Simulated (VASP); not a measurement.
**A VASP study of Mg3Sb2 (PBE): structure first, properties next**

Aim: relax Mg3Sb2 with PBE, compute its properties on that cell and hold them against experiment. The steps: full relaxation (PBE), second relaxation, density, ELF and potential (PBE), band structure (PBE), density of states (PBE), vibrations at Γ (PBE), volume scan with PBE and fit for PBE. The start is a cell from a database of measured crystal structures.

Main program and level: VASP 6.6.1; PBE; plane waves and PAW (Mg, Sb).

Experimental background.

“Chemical bonding origin of the unexpected isotropic physical properties in thermoelectric Mg3Sb2 and related materials” (2018, pmc:6226478) reports for Mg3Sb2, trigonal CaAl2Si2-type, by synchrotron powder XRD, Rietveld refinement (crushed Bridgman-grown crystals in quartz capillary under Ar, 299 K): lattice constant a 4.56187 ± 3e-05 Å; lattice constant c 7.22944 ± 6e-05 Å.

The database entry behind the starting cell differs from later determinations by our own check (about 0.5 % long), so it need not match the best structure at ambient conditions.

## Step 1: The structure

Before any relaxation, the start is as follows. The structure is trigonal, space group P-3m1 (No. 164). The conventional cell has a = 4.582 Å, b = 4.582 Å, c = 7.244 Å, α = 90.00°, β = 90.00°, γ = 120.00°. Mg has 4 Sb at 2.82 to 2.86 Å nearest. Nearest to Mg lie 6 Sb at 3.15 Å. Nearest to Sb lie 7 Mg at 2.82 to 3.15 Å. Farther neighbours are not listed.

As a file:

```cif
data_structure
_symmetry_space_group_name_H-M 'P 1'
_symmetry_Int_Tables_number 1
_cell_length_a 4.5820
_cell_length_b 4.5820
_cell_length_c 7.2440
_cell_angle_alpha 90.000
_cell_angle_beta 90.000
_cell_angle_gamma 120.000
_cell_volume 131.71
loop_
_atom_site_label
_atom_site_type_symbol
_atom_site_fract_x
_atom_site_fract_y
_atom_site_fract_z
_atom_site_occupancy
Mg1 Mg 0.33333 0.66667 0.63000 1
Mg2 Mg 0.66667 0.33333 0.37000 1
Mg3 Mg 0.00000 0.00000 0.00000 1
Sb4 Sb 0.33333 0.66667 0.23500 1
Sb5 Sb 0.66667 0.33333 0.76500 1
```

## Step 2: Full relaxation (PBE)

Properties are meant for the cell that this level of theory prefers, so cell and atoms are relaxed first (ISIF = 3) until forces and stress are small; EDIFFG sets the threshold. PBE, the usual starting point, adds the gradient of the density.

Input file INCAR:

```
SYSTEM = Mg3Sb2
PREC = Accurate
ENCUT = 400
EDIFF = 1E-06
NELM = 100
ISMEAR = 1
SIGMA = 0.2
LREAL = .FALSE.
ALGO = Normal
GGA = PE
NBANDS = 14
LORBIT = 11
LWAVE = .FALSE.
LCHARG = .FALSE.
KPAR = 4
IBRION = 2
NSW = 60
ISIF = 3
EDIFFG = -0.01
```

Input file POSCAR:

```
Mg3Sb2
1.0
    4.5820000000      0.0000000000      0.0000000000
   -2.2910000000      3.9681284001      0.0000000000
    0.0000000000      0.0000000000      7.2440000000
Mg Sb
3 2
Direct
    0.3333333333      0.6666666667      0.6300000000
    0.6666666667      0.3333333333      0.3700000000
    0.0000000000      0.0000000000      0.0000000000
    0.3333333333      0.6666666667      0.2350000000
    0.6666666667      0.3333333333      0.7650000000
```

Input file KPOINTS:

```
Automatic mesh
0
Gamma
6 6 3
0 0 0
```

The projector-augmented-wave data sets are Mg and Sb (PBE family, release 64).

Launch:

```sh
> mpirun -np 4 vasp_std
```

Log:

```text
[banner, memory and clock lines left out]
running    4 mpi-ranks, on    1 nodes
 distrk:  each k-point on    1 cores,    4 groups
 distr:  one band on    1 cores,    1 groups

 POSCAR found type information on POSCAR MgSb
 POSCAR found :  2 types and       5 ions
 LDA part: xc-table for (Slater+PW92), standard interpolation
 POSCAR, INCAR and KPOINTS ok, starting setup
 FFT: planning ... GRIDC
 FFT: planning ... GRID_SOFT
 FFT: planning ... GRID
 WAVECAR not read
 entering main loop
       N       E                     dE             d eps       ncg     rms          rms(c)
DAV:   1     0.379669580665E+02    0.37967E+02   -0.44701E+03   476   0.699E+02
DAV:   2    -0.118989143425E+02   -0.49866E+02   -0.45449E+02   582   0.112E+02
DAV:   3    -0.151421487962E+02   -0.32432E+01   -0.30594E+01   672   0.288E+01
DAV:   4    -0.151992534447E+02   -0.57105E-01   -0.57057E-01   560   0.408E+00
DAV:   5    -0.152000280246E+02   -0.77458E-03   -0.77453E-03   656   0.609E-01    0.446E+00
DAV:   6    -0.146863642231E+02    0.51366E+00   -0.61345E-01   566   0.333E+00    0.272E+00
DAV:   7    -0.145785323346E+02    0.10783E+00   -0.45398E-01   596   0.296E+00    0.105E+00
DAV:   8    -0.145777643774E+02    0.76796E-03   -0.28815E-02   512   0.916E-01    0.140E-01
DAV:   9    -0.145775539906E+02    0.21039E-03   -0.82854E-04   632   0.178E-01    0.344E-02
DAV:  10    -0.145776370070E+02   -0.83016E-04   -0.19818E-04   554   0.729E-02    0.210E-02
DAV:  11    -0.145776274730E+02    0.95340E-05   -0.41686E-05   596   0.285E-02    0.395E-03
DAV:  12    -0.145776290711E+02   -0.15981E-05   -0.40842E-06   518   0.113E-02    0.357E-03
DAV:  13    -0.145776290271E+02    0.43955E-07   -0.47535E-08   358   0.148E-03
   1 F= -.14577629E+02 E0= -.14578444E+02  d E =-.145776E+02
 curvature:   0.00 expect dE= 0.000E+00 dE for cont linesearch  0.000E+00
 trial: gam= 0.00000 g(F)=  0.250E-01 g(S)=  0.202E-01 ort = 0.000E+00 (trialstep = 0.100E+01)
 search vector abs. value=  0.452E-01
 bond charge predicted
       N       E                     dE             d eps       ncg     rms          rms(c)
DAV:   1    -0.146152113930E+02   -0.37582E-01   -0.52824E-01   554   0.394E+00    0.410E-01
DAV:   2    -0.146068551334E+02    0.83563E-02   -0.37556E-02   536   0.108E+00    0.304E-01
DAV:   3    -0.146038966556E+02    0.29585E-02   -0.88357E-03   584   0.411E-01    0.747E-02
DAV:   4    -0.146037173552E+02    0.17930E-03   -0.36873E-04   554   0.117E-01    0.438E-02
DAV:   5    -0.146036369465E+02    0.80409E-04   -0.10403E-04   614   0.498E-02    0.213E-02
DAV:   6    -0.146036322669E+02    0.46797E-05   -0.19235E-05   554   0.215E-02    0.716E-03
DAV:   7    -0.146036328590E+02   -0.59219E-06   -0.12755E-06   328   0.620E-03
   2 F= -.14603633E+02 E0= -.14604453E+02  d E =-.260038E-01
[... from here on, the cycles between the ionic steps are left out ...]
   3 F= -.14604496E+02 E0= -.14605339E+02  d E =-.268667E-01
   4 F= -.14611405E+02 E0= -.14612213E+02  d E =-.690939E-02
   5 F= -.14614532E+02 E0= -.14615316E+02  d E =-.100359E-01
   6 F= -.14615775E+02 E0= -.14616513E+02  d E =-.124356E-02
   7 F= -.14615878E+02 E0= -.14616596E+02  d E =-.134653E-02
   8 F= -.14615880E+02 E0= -.14616599E+02  d E =-.134805E-02
   9 F= -.14615879E+02 E0= -.14616600E+02  d E =-.134763E-02
 curvature:  -2.40 expect dE=-0.128E-03 dE for cont linesearch -0.423E-06
 ZBRENT: accuracy reached
 trial: gam=-0.00490 g(F)=  0.153E-04 g(S)=  0.380E-04 ort = 0.189E-04 (trialstep = 0.141E+01)
 search vector abs. value=  0.532E-04
 bond charge predicted
       N       E                     dE             d eps       ncg     rms          rms(c)
DAV:   1    -0.146159541399E+02   -0.74706E-04   -0.12689E-03   560   0.185E-01    0.213E-02
DAV:   2    -0.146159287306E+02    0.25409E-04   -0.80222E-05   542   0.525E-02    0.147E-02
DAV:   3    -0.146159210007E+02    0.77299E-05   -0.23978E-05   602   0.220E-02    0.351E-03
DAV:   4    -0.146159211175E+02   -0.11677E-06   -0.12496E-06   320   0.697E-03
  10 F= -.14615921E+02 E0= -.14616631E+02  d E =-.418423E-04
 trial-energy change:   -0.000042  1 .order   -0.000039   -0.000075   -0.000003
 step:   1.4588(harm=  1.4588)  dis= 0.00080  next Energy=   -14.615918 (dE=-0.389E-04)
 reached required accuracy - stopping structural energy minimisation
```

It took 25 s on 4 MPI ranks of Intel Xeon Platinum 8488C (Sapphire Rapids), shared host; peak memory 0.83 GiB; 97 s of CPU time.

The logs omit lines about the potential files and the build; timing stands in the text.

OUTCAR, selected parts (step 2):

```text
ion  position               nearest neighbor table
   1  0.333  0.667  0.630-   5 2.82   5 2.82   5 2.82   4 2.86   2 3.25   2 3.25   2 3.25
   2  0.667  0.333  0.370-   4 2.82   4 2.82   4 2.82   5 2.86   1 3.25   1 3.25   1 3.25
   3  0.000  0.000  0.000-   4 3.15   5 3.15   4 3.15   5 3.15   5 3.15   4 3.15
   4  0.333  0.667  0.235-   2 2.82   2 2.82   2 2.82   1 2.86   3 3.15   3 3.15   3 3.15
   5  0.667  0.333  0.765-   1 2.82   1 2.82   1 2.82   2 2.86   3 3.15   3 3.15   3 3.15

  LATTYP: Found a hexagonal cell.
 ALAT       =     4.5820000000
 C/A-ratio  =     1.5809690092

 Subroutine GETGRP returns: Found 12 space group operations
 (whereof 12 operations were pure point group operations)

The static configuration has the point symmetry D_3d.

 Found     17 irreducible k-points:

   k-points           NKPTS =     17   k-points in BZ     NKDIM =     17   number of bands    NBANDS=     14

   dimension x,y,z NGX =    30 NGY =   30 NGZ =   48
   dimension x,y,z NGXF=    60 NGYF=   60 NGZF=   96

   ENCUT  =  400.0 eV  29.40 Ry    5.42 a.u.   7.47  7.47 11.81*2*pi/ulx,y,z

   NELECT =      16.0000    total number of electrons

 k-points in reciprocal lattice and weights: Automatic mesh
   0.00000000  0.00000000  0.00000000       0.009
   0.16666667  0.00000000  0.00000000       0.056
   0.33333333  0.00000000  0.00000000       0.056
   0.50000000 -0.00000000  0.00000000       0.028
   0.16666667  0.16666667  0.00000000       0.056
   0.33333333  0.16666667  0.00000000       0.111
   0.33333333  0.33333333  0.00000000       0.019
   0.00000000  0.00000000  0.33333333       0.019
   0.16666667  0.00000000  0.33333333       0.056
[...]
-0.16666667  0.50000000  0.33333333       0.111
   0.33333333  0.33333333  0.33333333       0.037

 average (electrostatic) potential at core
       1 -37.8430       2 -37.8430       3 -38.5416       4 -87.5925       5 -87.5925

 E-fermi :   4.4133

 k-point     1 :       0.0000    0.0000    0.0000
  band No.  band energies     occupation
    ...
      4       3.2744      2.00000
      5       3.2744      2.00000
      6       3.9662      2.00695
      7       3.9662      2.00695
      8       4.3552      1.46934
      9       5.3630     -0.00000
     10       5.5340     -0.00000
     11       7.3822     -0.00000
     12       7.3822     -0.00000
     13       8.1686     -0.00000
    ...

 k-point     2 :       0.1667    0.0000    0.0000
  band No.  band energies     occupation
    ...
      4       1.8921      2.00000
      5       2.6713      2.00000
      6       2.8320      2.00000
      7       3.9186      2.00261
      8       4.0808      2.04041
      9       5.9719     -0.00000
     10       6.4786     -0.00000
     11       7.2397     -0.00000
     12       7.6863     -0.00000
     13       7.6871     -0.00000
    ...

 k-point     3 :       0.3333    0.0000    0.0000
  band No.  band energies     occupation
    ...
      4       0.4982      2.00000
      5       1.2468      2.00000
      6       2.2899      2.00000
      7       3.1115      2.00000
      8       3.6268      2.00000
      9       5.0360     -0.00010
     10       6.4342     -0.00000
     11       6.7831     -0.00000
     12       7.3376     -0.00000
     13       8.4785      0.00000
    ...

  Total        0.0216436      0.0216436      0.0002777      0.0000000      0.0000000     -0.0000000
  in kB        0.2606178      0.2606178      0.0033443      0.0000000      0.0000000     -0.0000000
  external PRESSURE =       0.1748600 kB  Pullay stress =       0.0000000 kB

  energy-cutoff  :      400.00
  volume of cell :      133.06
      direct lattice vectors                 reciprocal lattice vectors
     4.595681395  0.000000000 -0.000000000     0.217595589  0.125628872  0.000000000
    -2.297840698  3.979976836 -0.000000000    -0.000000000  0.251257744 -0.000000000
    -0.000000000  0.000000000  7.274546546     0.000000000  0.000000000  0.137465613

 POSITION                                       TOTAL-FORCE (eV/Angst)
 -----------------------------------------------------------------------------------
     -0.00000      2.65332      4.59932         0.000000      0.000000     -0.002195
      2.29784      1.32666      2.67523        -0.000000     -0.000000      0.002195
      4.59568      0.00000      7.27455         0.000000      0.000000      0.000000
     -0.00000      2.65332      1.64084        -0.000000      0.000000      0.002523
      2.29784      1.32666      5.63371         0.000000     -0.000000     -0.002523
 -----------------------------------------------------------------------------------
    total drift:                               -0.000000      0.000000     -0.000000

  FREE ENERGIE OF THE ION-ELECTRON SYSTEM (eV)
  ---------------------------------------------------
  free  energy   TOTEN  =       -14.6159211175 eV

  energy  without entropy=      -14.6180493212  energy(sigma->0) =      -14.61663052

 reached required accuracy - stopping structural energy minimisation

 total charge
# of ion       s       p       d       tot
------------------------------------------
    1        0.182   0.130   0.022   0.334
    2        0.182   0.130   0.022   0.334
    3        0.150   0.097   0.018   0.265
    4        1.119   1.407   0.011   2.538
    5        1.119   1.407   0.011   2.538
--------------------------------------------------
tot          2.752   3.172   0.086   6.010

[... 3 further parts left out ...]
```

The gap is read on the k-mesh alone, so it is an upper bound where the band edges lie off the mesh. The gap is under twice the smearing width, so the edge states are partly filled and the run can't tell a small gap from a semimetal. Methfessel-Paxton smearing is not meant for a cell with a gap. The run keeps the 12 symmetry operations of its start, so it cannot find a distortion of lower symmetry.

The steps of the relaxation:

```
step  energy less that of the first step (eV)  largest force (eV/Å)  pressure (GPa)  volume (Å³)
   1                                   0.0000                0.4859            0.94       131.71
   2                                  -0.0260                0.2376           -0.24       134.69
   3                                  -0.0269                0.1872           -0.49       135.37
   4                                  -0.0338                0.1208           -0.23       134.29
   5                                  -0.0369                0.0339            0.12       132.92
   6                                  -0.0381                0.0101            0.01       133.12
   7                                  -0.0382                0.0133           -0.04       133.20
   8                                  -0.0383                0.0119           -0.03       133.19
   9                                  -0.0382                0.0109           -0.03       133.19
  10                                  -0.0383                0.0025            0.02       133.06
```

```
conventional cell, symmetrised  before  after  change
                         a (Å)   4.582  4.596  +0.3 %
                         b (Å)   4.582  4.596  +0.3 %
                         c (Å)   7.244  7.275  +0.4 %
              volume (Å³/atom)   26.34  26.61  +1.0 %
```

The atoms that moved most (Å, as changes of fractional coordinates times the final cell):

```
atom     dx     dy      dz  length
 Sb4  0.000  0.000  -0.069   0.069
 Sb5  0.000  0.000   0.069   0.069
 Mg1  0.000  0.000   0.016   0.016
 Mg2  0.000  0.000  -0.016   0.016
```

Final coordinates:

```
Mg Sb
1.0
     4.59568    0.00000    0.00000
    -2.29784    3.97998    0.00000
     0.00000    0.00000    7.27455
Mg Sb
3 2
Cartesian
  0.0000 2.6533 4.5993
  2.2978 1.3267 2.6752
  0.0000 0.0000 0.0000
  0.0000 2.6533 1.6408
  2.2978 1.3267 5.6337
```

A gap read on the k-mesh alone can miss the band edges.

This step gave:

```yaml
electrons: 16
bands: 14
irreducible_k_points: 17
symmetry_operations: 12
free_energy_toten: -14.62 eV
energy_at_zero_smearing: -14.62 eV
fermi_energy: 4.413 eV
pressure: 0.01749 GPa
metallic: no
valence_top_at_k: 0, 0, 0
conduction_bottom_at_k: 0.5, 0, 0.3333
least_direct_gap_at_k: 0, 0, 0
scf_cycles_over_all_ionic_steps: 55
gap_on_the_k_mesh: 0.1992 eV
least_direct_gap_on_the_k_mesh: 1.008 eV
```

It ends with a largest force of 0.003 eV/Å and a pressure of 0.02 GPa. The volume lies +1.0 % from that of the database's start.

## Step 3: Second relaxation

The basis stayed that of the start cell while the cell moved. A rerun from the cell reached resets it; the error of the finite cutoff stays.

INCAR is that of step 2.

Input file POSCAR:

```
Mg3Sb2
1.0
    4.5956813951      0.0000000000      0.0000000000
   -2.2978406976      3.9799768358      0.0000000000
    0.0000000000      0.0000000000      7.2745465462
Mg Sb
3 2
Direct
    0.3333333333      0.6666666667      0.6322484047
    0.6666666667      0.3333333333      0.3677515953
    0.0000000000      0.0000000000      0.0000000000
    0.3333333333      0.6666666667      0.2255590137
    0.6666666667      0.3333333333      0.7744409863
```

KPOINTS is that of step 2.

Launch:

```sh
> mpirun -np 4 vasp_std
```

Log:

```text
[... set-up lines as in an earlier step ...]
 entering main loop
       N       E                     dE             d eps       ncg     rms          rms(c)
DAV:   1     0.378037969371E+02    0.37804E+02   -0.45579E+03   476   0.706E+02
DAV:   2    -0.122550219054E+02   -0.50059E+02   -0.44722E+02   600   0.108E+02
DAV:   3    -0.151803787809E+02   -0.29254E+01   -0.28943E+01   644   0.286E+01
DAV:   4    -0.152196991954E+02   -0.39320E-01   -0.39315E-01   548   0.390E+00
DAV:   5    -0.152203684962E+02   -0.66930E-03   -0.66927E-03   650   0.585E-01    0.437E+00
DAV:   6    -0.147199429051E+02    0.50043E+00   -0.60481E-01   578   0.330E+00    0.265E+00
DAV:   7    -0.146167868256E+02    0.10316E+00   -0.43195E-01   614   0.287E+00    0.104E+00
DAV:   8    -0.146159678894E+02    0.81894E-03   -0.23316E-02   536   0.846E-01    0.560E-02
DAV:   9    -0.146158966380E+02    0.71251E-04   -0.67951E-04   608   0.176E-01    0.382E-02
DAV:  10    -0.146159536088E+02   -0.56971E-04   -0.90344E-05   554   0.561E-02    0.124E-02
DAV:  11    -0.146159716088E+02   -0.18000E-04   -0.27046E-05   506   0.279E-02    0.764E-03
DAV:  12    -0.146159722331E+02   -0.62426E-06   -0.61343E-06   614   0.118E-02
   1 F= -.14615972E+02 E0= -.14616681E+02  d E =-.146160E+02
 curvature:   0.00 expect dE= 0.000E+00 dE for cont linesearch  0.000E+00
 trial: gam= 0.00000 g(F)=  0.115E-05 g(S)=  0.666E-05 ort = 0.000E+00 (trialstep = 0.100E+01)
 search vector abs. value=  0.782E-05
 reached required accuracy - stopping structural energy minimisation
```

It took 5.2 s on 4 MPI ranks; peak memory 0.77 GiB.

Parts of OUTCAR (step 3):

```text
  LATTYP: Found a hexagonal cell.
 ALAT       =     4.5956813951
 C/A-ratio  =     1.5829092404

The static configuration has the point symmetry D_3d.

 Found     17 irreducible k-points:

   ENCUT  =  400.0 eV  29.40 Ry    5.42 a.u.   7.49  7.49 11.86*2*pi/ulx,y,z

   NELECT =      16.0000    total number of electrons

 E-fermi :   4.4133

 k-point     1 :       0.0000    0.0000    0.0000
  band No.  band energies     occupation
    ...
      4       3.2745      2.00000
      5       3.2745      2.00000
      6       3.9663      2.00697
      7       3.9663      2.00697
      8       4.3556      1.46643
      9       5.3629     -0.00000
     10       5.5339     -0.00000
     11       7.3821     -0.00000
     12       7.3821     -0.00000
     13       8.1686     -0.00000
    ...

 k-point     2 :       0.1667    0.0000    0.0000
  band No.  band energies     occupation
    ...
      4       1.8921      2.00000
      5       2.6713      2.00000
      6       2.8321      2.00000
      7       3.9188      2.00262
      8       4.0811      2.04059
      9       5.9718     -0.00000
     10       6.4786     -0.00000
     11       7.2397     -0.00000
     12       7.6863     -0.00000
     13       7.6870     -0.00000
    ...

  Total        0.0185662      0.0185662      0.0010389     -0.0000000      0.0000000      0.0000000
  in kB        0.2235621      0.2235621      0.0125099     -0.0000000      0.0000000      0.0000000
  external PRESSURE =       0.1532114 kB  Pullay stress =       0.0000000 kB

  energy-cutoff  :      400.00
  volume of cell :      133.06
      direct lattice vectors                 reciprocal lattice vectors
     4.595681395  0.000000000  0.000000000     0.217595589  0.125628872  0.000000000
    -2.297840698  3.979976836  0.000000000     0.000000000  0.251257744  0.000000000
     0.000000000  0.000000000  7.274546546     0.000000000  0.000000000  0.137465613

 POSITION                                       TOTAL-FORCE (eV/Angst)
 -----------------------------------------------------------------------------------
     -0.00000      2.65332      4.59932         0.000000      0.000000     -0.002251
      2.29784      1.32666      2.67523        -0.000000     -0.000000      0.002251
      0.00000      0.00000      0.00000         0.000000      0.000000      0.000000
     -0.00000      2.65332      1.64084         0.000000      0.000000      0.002627
      2.29784      1.32666      5.63371        -0.000000      0.000000     -0.002627
 -----------------------------------------------------------------------------------
    total drift:                               -0.000000      0.000000     -0.000000

  FREE ENERGIE OF THE ION-ELECTRON SYSTEM (eV)
  ---------------------------------------------------
  free  energy   TOTEN  =       -14.6159722331 eV

  energy  without entropy=      -14.6181000058  energy(sigma->0) =      -14.61668149

[... 5 parts as in an earlier step ...]

[... 7 further parts left out ...]
```

CONTCAR:

```
Mg3Sb2
   1.00000000000000
     4.5956813950999997    0.0000000000000000    0.0000000000000000
    -2.2978406975999999    3.9799768358000001    0.0000000000000000
     0.0000000000000000    0.0000000000000000    7.2745465461999999
  Mg              Sb
     3     2
Direct
     0.3333333332999970    0.6666666667000030    0.6322484047000003
     0.6666666667000030    0.3333333332999970    0.3677515952999997
     0.0000000000000000    0.0000000000000000    0.0000000000000000
     0.3333333332999970    0.6666666667000030    0.2255590136999999
     0.6666666667000030    0.3333333332999970    0.7744409863000001
```

Little changed from the start: no atom moved by 0.005 Å and no cell edge by 0.1 %.

Numbers from this step:

- pressure: 0.01532 GPa
- SCF cycles over all ionic steps: 12
- gap on the k-mesh: 0.1987 eV
- least direct gap on the k-mesh: 1.007 eV

It ends with a largest force of 0.003 eV/Å and a pressure of 0.02 GPa. The volume moved by under 0.01 %: the run met its threshold at the first step.

(Continued in part 2 of 5.)

[Lines on the potential files, build, host, timing and source positions are cut from VASP's logs without a mark.]

[Logs are printed without paths, hosts, clocks, repeated set-up lines and the standing remarks that a program may print on its own settings, such as how far it seeks lower states.]

[Hosts, paths, dates, database ids (printed as entryN), source tags and the programs' standing remarks are cut or masked in the printed files.]

[A measured line is paired with the nearest computed mode of its activity, which favours agreement.]

[In band tables of VASP the shares of atoms and orbitals are scaled to a sum of 1 inside the atoms' spheres.]
